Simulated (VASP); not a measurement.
# Bismuth with PBEsol: from relaxation to properties, part 3 of 4

What structure and properties does PBEsol give Bismuth, and how near are they to the measured ones? The start is a cell from a database of measured crystal structures.

VASP 6.6.1, plane waves and PAW; the level of theory is named at each step.

So far. Step 4 (Single point with fields (PBEsol)): In this run the pressure is 0.03 GPa, small enough to go on. Step 5 (Bands along the symmetry lines (PBEsol)): There is no gap at this level. The relaxed cell has a = 4.514, c = 11.773 Å (conventional setting).

## 6. Density of states (PBEsol)

Level of this step: PBEsol; plane waves and PAW (Bi_d) (VASP).

A density of states needs more k-points than a total energy; ISMEAR = -5 takes tetrahedra, and LORBIT projects the states on the PAW spheres. The mesh is finer than in the run before.

Contents of INCAR:

```
SYSTEM = Bi
PREC = Accurate
ENCUT = 400
EDIFF = 1E-06
NELM = 100
ISMEAR = -5
SIGMA = 0.2
LREAL = .FALSE.
ALGO = Normal
GGA = PS
NBANDS = 27
LORBIT = 11
LWAVE = .FALSE.
LCHARG = .FALSE.
KPAR = 2
NEDOS = 2001
```

Contents of POSCAR:

```
Bi
1.0
    2.2569148546      1.3030303989      3.9243476710
   -2.2569148546      1.3030303989      3.9243476710
    0.0000000000     -2.6060607977      3.9243476710
Bi
2
Direct
    0.2349557539      0.2349557539      0.2349557539
    0.7650442461      0.7650442461      0.7650442461
```

Contents of KPOINTS:

```
Automatic mesh
0
Gamma
9 9 9
0 0 0
```

The projector-augmented-wave data sets are Bi_d (PBE family, release 64).

Run with:

```bash
mpirun -np 2 vasp_std
```

Output:

```text
[... set-up lines as in an earlier step ...]
 entering main loop
       N       E                     dE             d eps       ncg     rms          rms(c)
DAV:   1     0.297376921386E+03    0.29738E+03   -0.13546E+04  4634   0.113E+03
DAV:   2     0.191663262985E+02   -0.27821E+03   -0.26845E+03  4719   0.346E+02
DAV:   3    -0.768095600309E+01   -0.26847E+02   -0.26598E+02  5436   0.119E+02
DAV:   4    -0.859279404554E+01   -0.91184E+00   -0.91108E+00  5792   0.241E+01
DAV:   5    -0.862693489726E+01   -0.34141E-01   -0.34136E-01  6537   0.409E+00    0.109E+00
DAV:   6    -0.861474299802E+01    0.12192E-01   -0.18120E-02  6185   0.131E+00    0.631E-01
DAV:   7    -0.860985486125E+01    0.48881E-02   -0.10673E-02  6153   0.102E+00    0.118E-01
DAV:   8    -0.860985846557E+01   -0.36043E-05   -0.13019E-03  5598   0.350E-01    0.214E-02
DAV:   9    -0.860987121679E+01   -0.12751E-04   -0.66009E-05  6587   0.518E-02    0.810E-03
DAV:  10    -0.860986873987E+01    0.24769E-05   -0.45701E-06  5477   0.209E-02    0.178E-03
DAV:  11    -0.860986872586E+01    0.14007E-07   -0.26017E-07  3037   0.424E-03
   1 F= -.86098687E+01 E0= -.86098687E+01  d E =0.000000E+00
 -----------------------------------------------------------------------------
|                                                                             |
|           W    W    AA    RRRRR   N    N  II  N    N   GGGG   !!!           |
|           W    W   A  A   R    R  NN   N  II  NN   N  G    G  !!!           |
|           W    W  A    A  R    R  N N  N  II  N N  N  G       !!!           |
|           W WW W  AAAAAA  RRRRR   N  N N  II  N  N N  G  GGG   !            |
|           WW  WW  A    A  R   R   N   NN  II  N   NN  G    G                |
|           W    W  A    A  R    R  N    N  II  N    N   GGGG   !!!           |
|                                                                             |
|     Tetrahedron method does not include variations of the Fermi             |
|     occupations, so forces and stress will be inaccurate. We suggest        |
|     using a different smearing scheme ISMEAR = 1 or 2 for metals in         |
|     relaxations.                                                            |
|                                                                             |
 -----------------------------------------------------------------------------
```

Run time: 38 s. Hardware: 2 MPI ranks of AMD EPYC 7R13 (Zen 3), shared host; peak memory 0.39 GiB; 74 s of CPU time.

OUTCAR, selected parts (step 6):

```text
   k-points           NKPTS =     85   k-points in BZ     NKDIM =     85   number of bands    NBANDS=     27

   NELECT =      30.0000    total number of electrons

 E-fermi :   6.2895

 k-point     1 :       0.0000    0.0000    0.0000
  band No.  band energies     occupation
    ...
     11      -6.8478      2.00000
     12      -1.0681      2.00000
     13       4.8122      2.00000
     14       5.1373      2.00000
     15       5.1373      2.00000
     16       8.9416      0.00000
     17       9.3603      0.00000
     18       9.3603      0.00000
     19      11.9174      0.00000
     20      12.1069      0.00000
    ...

  Total        0.0598471      0.0598471     -0.0466517      0.0000000     -0.0000000      0.0000000
  in kB        1.3847308      1.3847308     -1.0794186      0.0000000     -0.0000000      0.0000000
  external PRESSURE =       0.5633476 kB  Pullay stress =       0.0000000 kB

 POSITION                                       TOTAL-FORCE (eV/Angst)
 -----------------------------------------------------------------------------------
      0.00000      0.00000      2.76614         0.000000      0.000000      0.105747
      0.00000      0.00000      9.00690         0.000000     -0.000000     -0.105747
 -----------------------------------------------------------------------------------
    total drift:                                0.000000      0.000000     -0.000000

  FREE ENERGIE OF THE ION-ELECTRON SYSTEM (eV)
  ---------------------------------------------------
  free  energy   TOTEN  =        -8.6098687259 eV

  energy  without entropy=       -8.6098687259  energy(sigma->0) =       -8.60986873

[... 6 parts as in an earlier step ...]

[... 10 further parts left out ...]
```

On this mesh force components of up to 0.11 eV/Å appear, so the relaxed positions are not converged with the sampling. With tetrahedra the forces and stress of a metal are not exact derivatives of the energy.

This step gave:

* irreducible k-points: 85
* free energy (TOTEN): -8.610 eV
* Fermi energy: 6.290 eV
* pressure: 0.05633 GPa
* DOS at the Fermi level: 8.58e-4 states/eV/cell

The density of states has structure finer than the step of the table below, so its rows give means over 1 eV, whole bins alone (the curve runs from -12.0 to 6.31 eV). Peaks (eV: height): total -11.2: 1.98, 1.0: 1.91, 2.6: 2.04, 5.0: 2.02; Bi p -1.2: 0.888, 1.0: 0.801, 2.6: 0.781, 3.9: 0.726; Bi s -11.2: 1.39, -9.9: 1.30; Bi d 2.6: 0.116, 3.9: 0.0828, 5.0: 0.143, 5.8: 0.154.

States under -12.0 eV and over 6.3 eV are left out. Table of density of states by energy, zero at the Fermi level; means over each step; values in states/eV/cell:

| energy (eV) | total | Bi p | Bi s | Bi d |
| --- | --- | --- | --- | --- |
| -11 | 0.969 | 0.0179 | 0.681 | 0.00588 |
| -10 | 1.20 | 0.0282 | 0.882 | 0.00693 |
| -9 | 0.618 | 0.0150 | 0.477 | 0.00278 |
| -8 | 0.166 | 0.00347 | 0.138 | 1.9e-4 |
| -7 | 0.00181 | 7.8e-6 | 0.00159 | 0 |
| -6 | 0 | 0 | 0 | 0 |
| -5 | 0.0569 | 0.0215 | 7.1e-4 | 1.3e-4 |
| -4 | 0.813 | 0.322 | 0.0106 | 0.00546 |
| -3 | 1.48 | 0.630 | 0.0271 | 0.0148 |
| -2 | 1.72 | 0.776 | 0.0487 | 0.0233 |
| -1 | 1.70 | 0.791 | 0.0726 | 0.0298 |
| 0 | 0.246 | 0.108 | 0.0171 | 0.00469 |
| 1 | 1.35 | 0.570 | 0.0854 | 0.0390 |
| 2 | 1.28 | 0.573 | 0.0489 | 0.0474 |
| 3 | 1.40 | 0.616 | 0.0271 | 0.0660 |
| 4 | 1.26 | 0.573 | 0.0220 | 0.0624 |
| 5 | 1.63 | 0.521 | 0.0170 | 0.110 |

Force by atom:

| atom | x (eV/Å) | y (eV/Å) | z (eV/Å) | size |
| --- | --- | --- | --- | --- |
| Bi1 | 0.000 | 0.000 | 0.106 | 0.106 |
| Bi2 | 0.000 | 0.000 | -0.106 | 0.106 |

The finer mesh and the other smearing move the Fermi level by +0.00 eV from the 6×6×6 run, a small shift, which tests the Fermi level alone. Of the states within 0.3 eV of the Fermi level, the largest shares in the PAW spheres are Bi p 43 % and Bi s 7 %. The rest lies in smaller channels or between the spheres.

## 7. Vibrations at Γ (PBEsol)

Zone-centre modes test whether the atoms sit at a minimum within this cell. IBRION = 8 takes the force constants from linear response, which needs tightly converged orbitals.

Contents of INCAR:

```
SYSTEM = Bi
PREC = Accurate
ENCUT = 400
EDIFF = 1E-08
NELM = 100
ISMEAR = 1
SIGMA = 0.2
LREAL = .FALSE.
ALGO = Normal
GGA = PS
NBANDS = 21
LORBIT = 11
LWAVE = .FALSE.
LCHARG = .FALSE.
KPAR = 2
IBRION = 8
ISIF = 2
```

POSCAR is that of step 6.

Contents of KPOINTS:

```
Automatic mesh
0
Gamma
10 10 10
0 0 0
```

Run with:

```bash
mpirun -np 2 vasp_std
```

Output:

```text
[... set-up lines as in an earlier step ...]
 entering main loop
       N       E                     dE             d eps       ncg     rms          rms(c)
DAV:   1     0.280327652120E+03    0.28033E+03   -0.14400E+04  4885   0.147E+03
DAV:   2     0.143729904579E+02   -0.26595E+03   -0.26028E+03  5017   0.403E+02
DAV:   3    -0.787206539749E+01   -0.22245E+02   -0.22015E+02  5788   0.138E+02
DAV:   4    -0.859521830171E+01   -0.72315E+00   -0.72272E+00  5965   0.278E+01
DAV:   5    -0.862254480879E+01   -0.27327E-01   -0.27326E-01  6860   0.467E+00    0.108E+00
DAV:   6    -0.861040514266E+01    0.12140E-01   -0.19514E-02  6419   0.164E+00    0.629E-01
DAV:   7    -0.860552225247E+01    0.48829E-02   -0.12922E-02  6085   0.135E+00    0.117E-01
DAV:   8    -0.860550796035E+01    0.14292E-04   -0.13875E-03  5532   0.444E-01    0.209E-02
DAV:   9    -0.860551936573E+01   -0.11405E-04   -0.57270E-05  7547   0.598E-02    0.945E-03
DAV:  10    -0.860551831973E+01    0.10460E-05   -0.44516E-06  5628   0.214E-02    0.163E-03
DAV:  11    -0.860551841826E+01   -0.98530E-07   -0.30373E-07  6149   0.471E-03    0.852E-04
DAV:  12    -0.860551834108E+01    0.77181E-07   -0.48471E-08  4751   0.176E-03    0.191E-04
DAV:  13    -0.860551835564E+01   -0.14568E-07   -0.54310E-09  3551   0.710E-04    0.826E-05
DAV:  14    -0.860551836573E+01   -0.10087E-07   -0.15482E-09  3111   0.445E-04    0.356E-05
DAV:  15    -0.860551836831E+01   -0.25761E-08   -0.57059E-10  2911   0.308E-04
   1 F= -.86055184E+01 E0= -.86059952E+01  d E =0.143050E-02
 Linear response reoptimize wavefunctions to high precision
DAV:   1    -0.860551836785E+01    0.45293E-09   -0.22691E-10  2996   0.193E-04
DAV:   2    -0.860551836786E+01   -0.63665E-11   -0.10868E-10  2831   0.117E-04
 Linear response DOF=           2
 Linear response progress:
  Degree of freedom:   1/  2
       N       E                     dE             d eps       ncg     rms          rms(c)
RMM:   1    -0.328497601561E+00   -0.32850E+00    0.22164E-01 28092   0.838E+00
RMM:   2    -0.337155310519E+00   -0.86577E-02   -0.20304E-02 36229   0.118E+00    0.417E-02
RMM:   3    -0.337355705789E+00   -0.20040E-03   -0.16600E-03 38767   0.324E-01    0.240E-02
RMM:   4    -0.337231834831E+00    0.12387E-03   -0.12843E-04 40084   0.990E-02    0.568E-03
RMM:   5    -0.337234315688E+00   -0.24809E-05   -0.15959E-05 36723   0.311E-02    0.233E-03
RMM:   6    -0.337240254112E+00   -0.59384E-05   -0.46572E-06 39303   0.144E-02    0.975E-04
RMM:   7    -0.337239947756E+00    0.30636E-06   -0.10562E-06 39554   0.443E-03    0.331E-04
RMM:   8    -0.337235691544E+00    0.42562E-05    0.15154E-06 40178   0.159E-03    0.990E-05
RMM:   9    -0.337234134578E+00    0.15570E-05    0.66883E-07 40136   0.685E-04    0.263E-05
RMM:  10    -0.337233962448E+00    0.17213E-06    0.20260E-07 41736   0.322E-04    0.138E-05
RMM:  11    -0.337233937760E+00    0.24689E-07    0.31599E-07 42048   0.177E-04    0.942E-06
RMM:  12    -0.337233639194E+00    0.29857E-06    0.22562E-07 39576   0.113E-04    0.238E-06
RMM:  13    -0.337233706287E+00   -0.67093E-07    0.55394E-08 39746   0.735E-05    0.242E-06
RMM:  14    -0.337233650339E+00    0.55948E-07    0.47094E-08 40100   0.573E-05    0.912E-07
RMM:  15    -0.337233619072E+00    0.31267E-07    0.25923E-08 41571   0.504E-05    0.133E-07
RMM:  16    -0.337233625624E+00   -0.65518E-08    0.14726E-08 33653   0.465E-05    0.283E-07
 first order change of Fermi-energy  -0.18354E-04
 force on displaced ion       1 direction 1 :  -2.180  -0.000   0.000
 Linear response progress:
  Degree of freedom:   2/  2
       N       E                     dE             d eps       ncg     rms          rms(c)
RMM:   1    -0.329681950870E+00   -0.32968E+00    0.25055E-01  6466   0.848E+00
RMM:   2    -0.338215099404E+00   -0.85331E-02   -0.19388E-02  8339   0.117E+00    0.389E-02
RMM:   3    -0.338307317650E+00   -0.92218E-04   -0.15543E-03  8953   0.315E-01    0.218E-02
RMM:   4    -0.338106638658E+00    0.20068E-03   -0.12805E-04  9085   0.101E-01    0.571E-03
RMM:   5    -0.338117904511E+00   -0.11266E-04   -0.15387E-05  9202   0.296E-02    0.333E-03
RMM:   6    -0.338130163459E+00   -0.12259E-04   -0.26759E-06  8459   0.137E-02    0.800E-04
RMM:   7    -0.338131105161E+00   -0.94170E-06   -0.33167E-07  9102   0.444E-03    0.554E-04
RMM:   8    -0.338129538252E+00    0.15669E-05   -0.27348E-08  7878   0.166E-03    0.903E-05
RMM:   9    -0.338129047872E+00    0.49038E-06    0.19121E-08  9538   0.758E-04    0.450E-05
RMM:  10    -0.338128879862E+00    0.16801E-06    0.52499E-08  9165   0.283E-04    0.276E-05
RMM:  11    -0.338128758900E+00    0.12096E-06   -0.24144E-09  8841   0.163E-04    0.653E-06
RMM:  12    -0.338128809829E+00   -0.50929E-07   -0.51513E-09  9628   0.102E-04    0.248E-06
RMM:  13    -0.338128813214E+00   -0.33847E-08   -0.13088E-08  9618   0.694E-05    0.870E-07
 first order change of Fermi-energy   0.13057E+00
 force on displaced ion       1 direction 3 :   0.000  -0.000  -4.241
 Linear response finished
```

Run time: 7.6 min. Hardware: 2 MPI ranks; peak memory 1.8 GiB; 15 min of CPU time.

Parts of OUTCAR (step 7):

```text
   k-points           NKPTS =    116   k-points in BZ     NKDIM =    116   number of bands    NBANDS=     21

   NELECT =      30.0000    total number of electrons

  Total        0.0534611      0.0534611     -0.0339338      0.0000000     -0.0000000      0.0000000
  in kB        1.2369714      1.2369714     -0.7851525      0.0000000     -0.0000000      0.0000000
  external PRESSURE =       0.5629301 kB  Pullay stress =       0.0000000 kB

 POSITION                                       TOTAL-FORCE (eV/Angst)
 -----------------------------------------------------------------------------------
      0.00000      0.00000      2.76614         0.000000      0.000000      0.112950
      0.00000      0.00000      9.00690         0.000000     -0.000000     -0.112950
 -----------------------------------------------------------------------------------
    total drift:                                0.000000      0.000000     -0.000000

 Eigenvectors and eigenvalues of the dynamical matrix
 ----------------------------------------------------

   1 f  =    3.149655 THz    19.789866 2PiTHz  105.061180 cm-1    13.025920 meV
             X         Y         Z           dx          dy          dz
      0.000000  0.000000  2.766144    -0.000000    0.000000    0.707107
      0.000000  0.000000  9.006899     0.000000   -0.000000   -0.707107

   2 f  =    2.257832 THz    14.186379 2PiTHz   75.313181 cm-1     9.337640 meV
             X         Y         Z           dx          dy          dz
      0.000000  0.000000  2.766144    -0.000000    0.707107   -0.000000
      0.000000  0.000000  9.006899     0.000000   -0.707107    0.000000

   3 f  =    2.257832 THz    14.186379 2PiTHz   75.313181 cm-1     9.337640 meV
             X         Y         Z           dx          dy          dz
      0.000000  0.000000  2.766144    -0.707107   -0.000000   -0.000000
      0.000000  0.000000  9.006899     0.707107    0.000000   -0.000000

   4 f  =    0.000000 THz     0.000000 2PiTHz    0.000001 cm-1     0.000000 meV
             X         Y         Z           dx          dy          dz
      0.000000  0.000000  2.766144     0.683170    0.178342   -0.038372
      0.000000  0.000000  9.006899     0.683170    0.178342   -0.038372

   5 f  =    0.000000 THz     0.000000 2PiTHz    0.000001 cm-1     0.000000 meV
             X         Y         Z           dx          dy          dz
      0.000000  0.000000  2.766144     0.179845   -0.633521    0.257501
      0.000000  0.000000  9.006899     0.179845   -0.633521    0.257501

   6 f/i=    0.000000 THz     0.000000 2PiTHz    0.000001 cm-1     0.000000 meV
             X         Y         Z           dx          dy          dz
      0.000000  0.000000  2.766144     0.030566   -0.258544   -0.657435
      0.000000  0.000000  9.006899     0.030566   -0.258544   -0.657435

 ELASTIC MODULI CONTR FROM IONIC RELAXATION (kBar)
 Direction    XX          YY          ZZ          XY          YZ          ZX
 --------------------------------------------------------------------------------
 XX        -182.3336     30.2929   -120.6748      0.0000    195.5231     -0.0000
 YY          30.2929   -182.3336   -120.6748     -0.0000   -195.5231      0.0000
 ZZ        -120.6748   -120.6748   -191.5594      0.0000     -0.0000     -0.0000
 XY           0.0000     -0.0000      0.0000   -106.3132     -0.0000    193.4717
 YZ         195.5231   -195.5231     -0.0000     -0.0000   -359.5908      0.0000
 ZX          -0.0000      0.0000     -0.0000    193.4717      0.0000   -352.0852
 --------------------------------------------------------------------------------

[... 6 parts as in an earlier step ...]

[... 4 further parts left out ...]
```

Energies printed during the response cycles are not total energies of the cell.

Numbers from this step:

* bands: 21
* irreducible k-points: 116
* pressure of the cell: 0.05629 GPa
* largest force of the cell: 0.1130 eV/Å
* Fermi energy: 6.312 eV

Modes at Γ:

| mode | frequency (cm⁻¹) | symmetry |
| --- | --- | --- |
| 1 | 0.0 | acoustic |
| 2 | 0.0 | acoustic |
| 3 | 0.0 | acoustic |
| 4 | 75.3 | Eg |
| 5 | 75.3 | Eg |
| 6 | 105.1 | A1g |

Displacements in mode 4 (75.3 cm⁻¹), the largest set to 1:
```
Bi1 -1.00  0.00  0.00
Bi2  1.00  0.00  0.00
```

Displacements in mode 6 (105.1 cm⁻¹), the largest set to 1:
```
Bi1  0.00  0.00  1.00
Bi2  0.00  0.00 -1.00
```

The three acoustic modes come out at zero, and all others are real. By the characters of their eigenvectors the optical modes sort into (cm⁻¹) Raman active: Eg 75, A1g 105. With a centre of inversion no mode is active in both.

(Continued in part 4 of 4.)

[Lines on the potential files, build, host, timing and source positions are cut from VASP's logs without a mark.]

[Logs are printed without paths, hosts, clocks, repeated set-up lines and the standing remarks that a program may print on its own settings, such as how far it seeks lower states.]

[Hosts, paths, dates, database ids (printed as entryN), source tags and the programs' standing remarks are cut or masked in the printed files.]

[A measured line is paired with the nearest computed mode of its activity, which favours agreement.]

[In band tables of VASP the shares of atoms and orbitals are scaled to a sum of 1 inside the atoms' spheres.]
